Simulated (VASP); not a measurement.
Os4Ru3 in VASP: the effect of functional

The system is Os4Ru3, a slab with vacuum.

```
CELL_PARAMETERS angstrom
2.72701 0.00000 0.00000
-1.36351 2.36166 0.00000
0.00000 0.00000 27.90096
ATOMIC_POSITIONS crystal
Os 0.66667 0.33333 0.26881
Os 0.66667 0.33333 0.42294
Os 0.66667 0.33333 0.57706
Os 0.66667 0.33333 0.73119
Ru 0.33333 0.66667 0.34587
Ru 0.33333 0.66667 0.50000
Ru 0.33333 0.66667 0.65413
```

Alike in all runs:

* Program: VASP 6.6.1
* Task: work function
* Cutoff: 520 eV
* k mesh: 8 × 8 × 1
* Occupations: fermi-dirac, width 0.05 eV
* Spin: no spin polarisation

Q: One run gave: largest force 1.09 eV/Å; work function 5.53 eV. Which functional did it use?
A. PBE
B. PBEsol
C. revPBE
D. BLYP
E. LDA

A: B.

```tsv
functional	potentials or basis	largest force (eV/Å)	work function (eV)
LDA	VASP PAW LDA potentials, release 64 (Os, Ru_pv)	1.32	5.75
PBE	VASP PAW PBE potentials, release 64 (Os, Ru_pv)	0.81	5.41
PBEsol	VASP PAW PBE potentials, release 64 (Os, Ru_pv)	1.09	5.53
RPBE	VASP PAW PBE potentials, release 64 (Os, Ru_pv)	0.81	5.26
revPBE	VASP PAW PBE potentials, release 64 (Os, Ru_pv)	0.81	5.28
BLYP	VASP PAW PBE potentials, release 64 (Os, Ru_pv)	0.82	5.07
PW91	VASP PAW PBE potentials, release 64 (Os, Ru_pv)	0.82	5.46
```

Caveats: the PAW data sets were made with another functional, which shifts forces and pressure a little (some runs).

Run times: 7 timed runs behind this took 1.8 to 3.4 min of wall time each (median 1.9 min), on one MPI rank of AMD EPYC 9R45 (Zen 5). Launch command: `mpirun -np 1 vasp_std > vasp.out`. The hosts were shared with other jobs, which can slow a run.
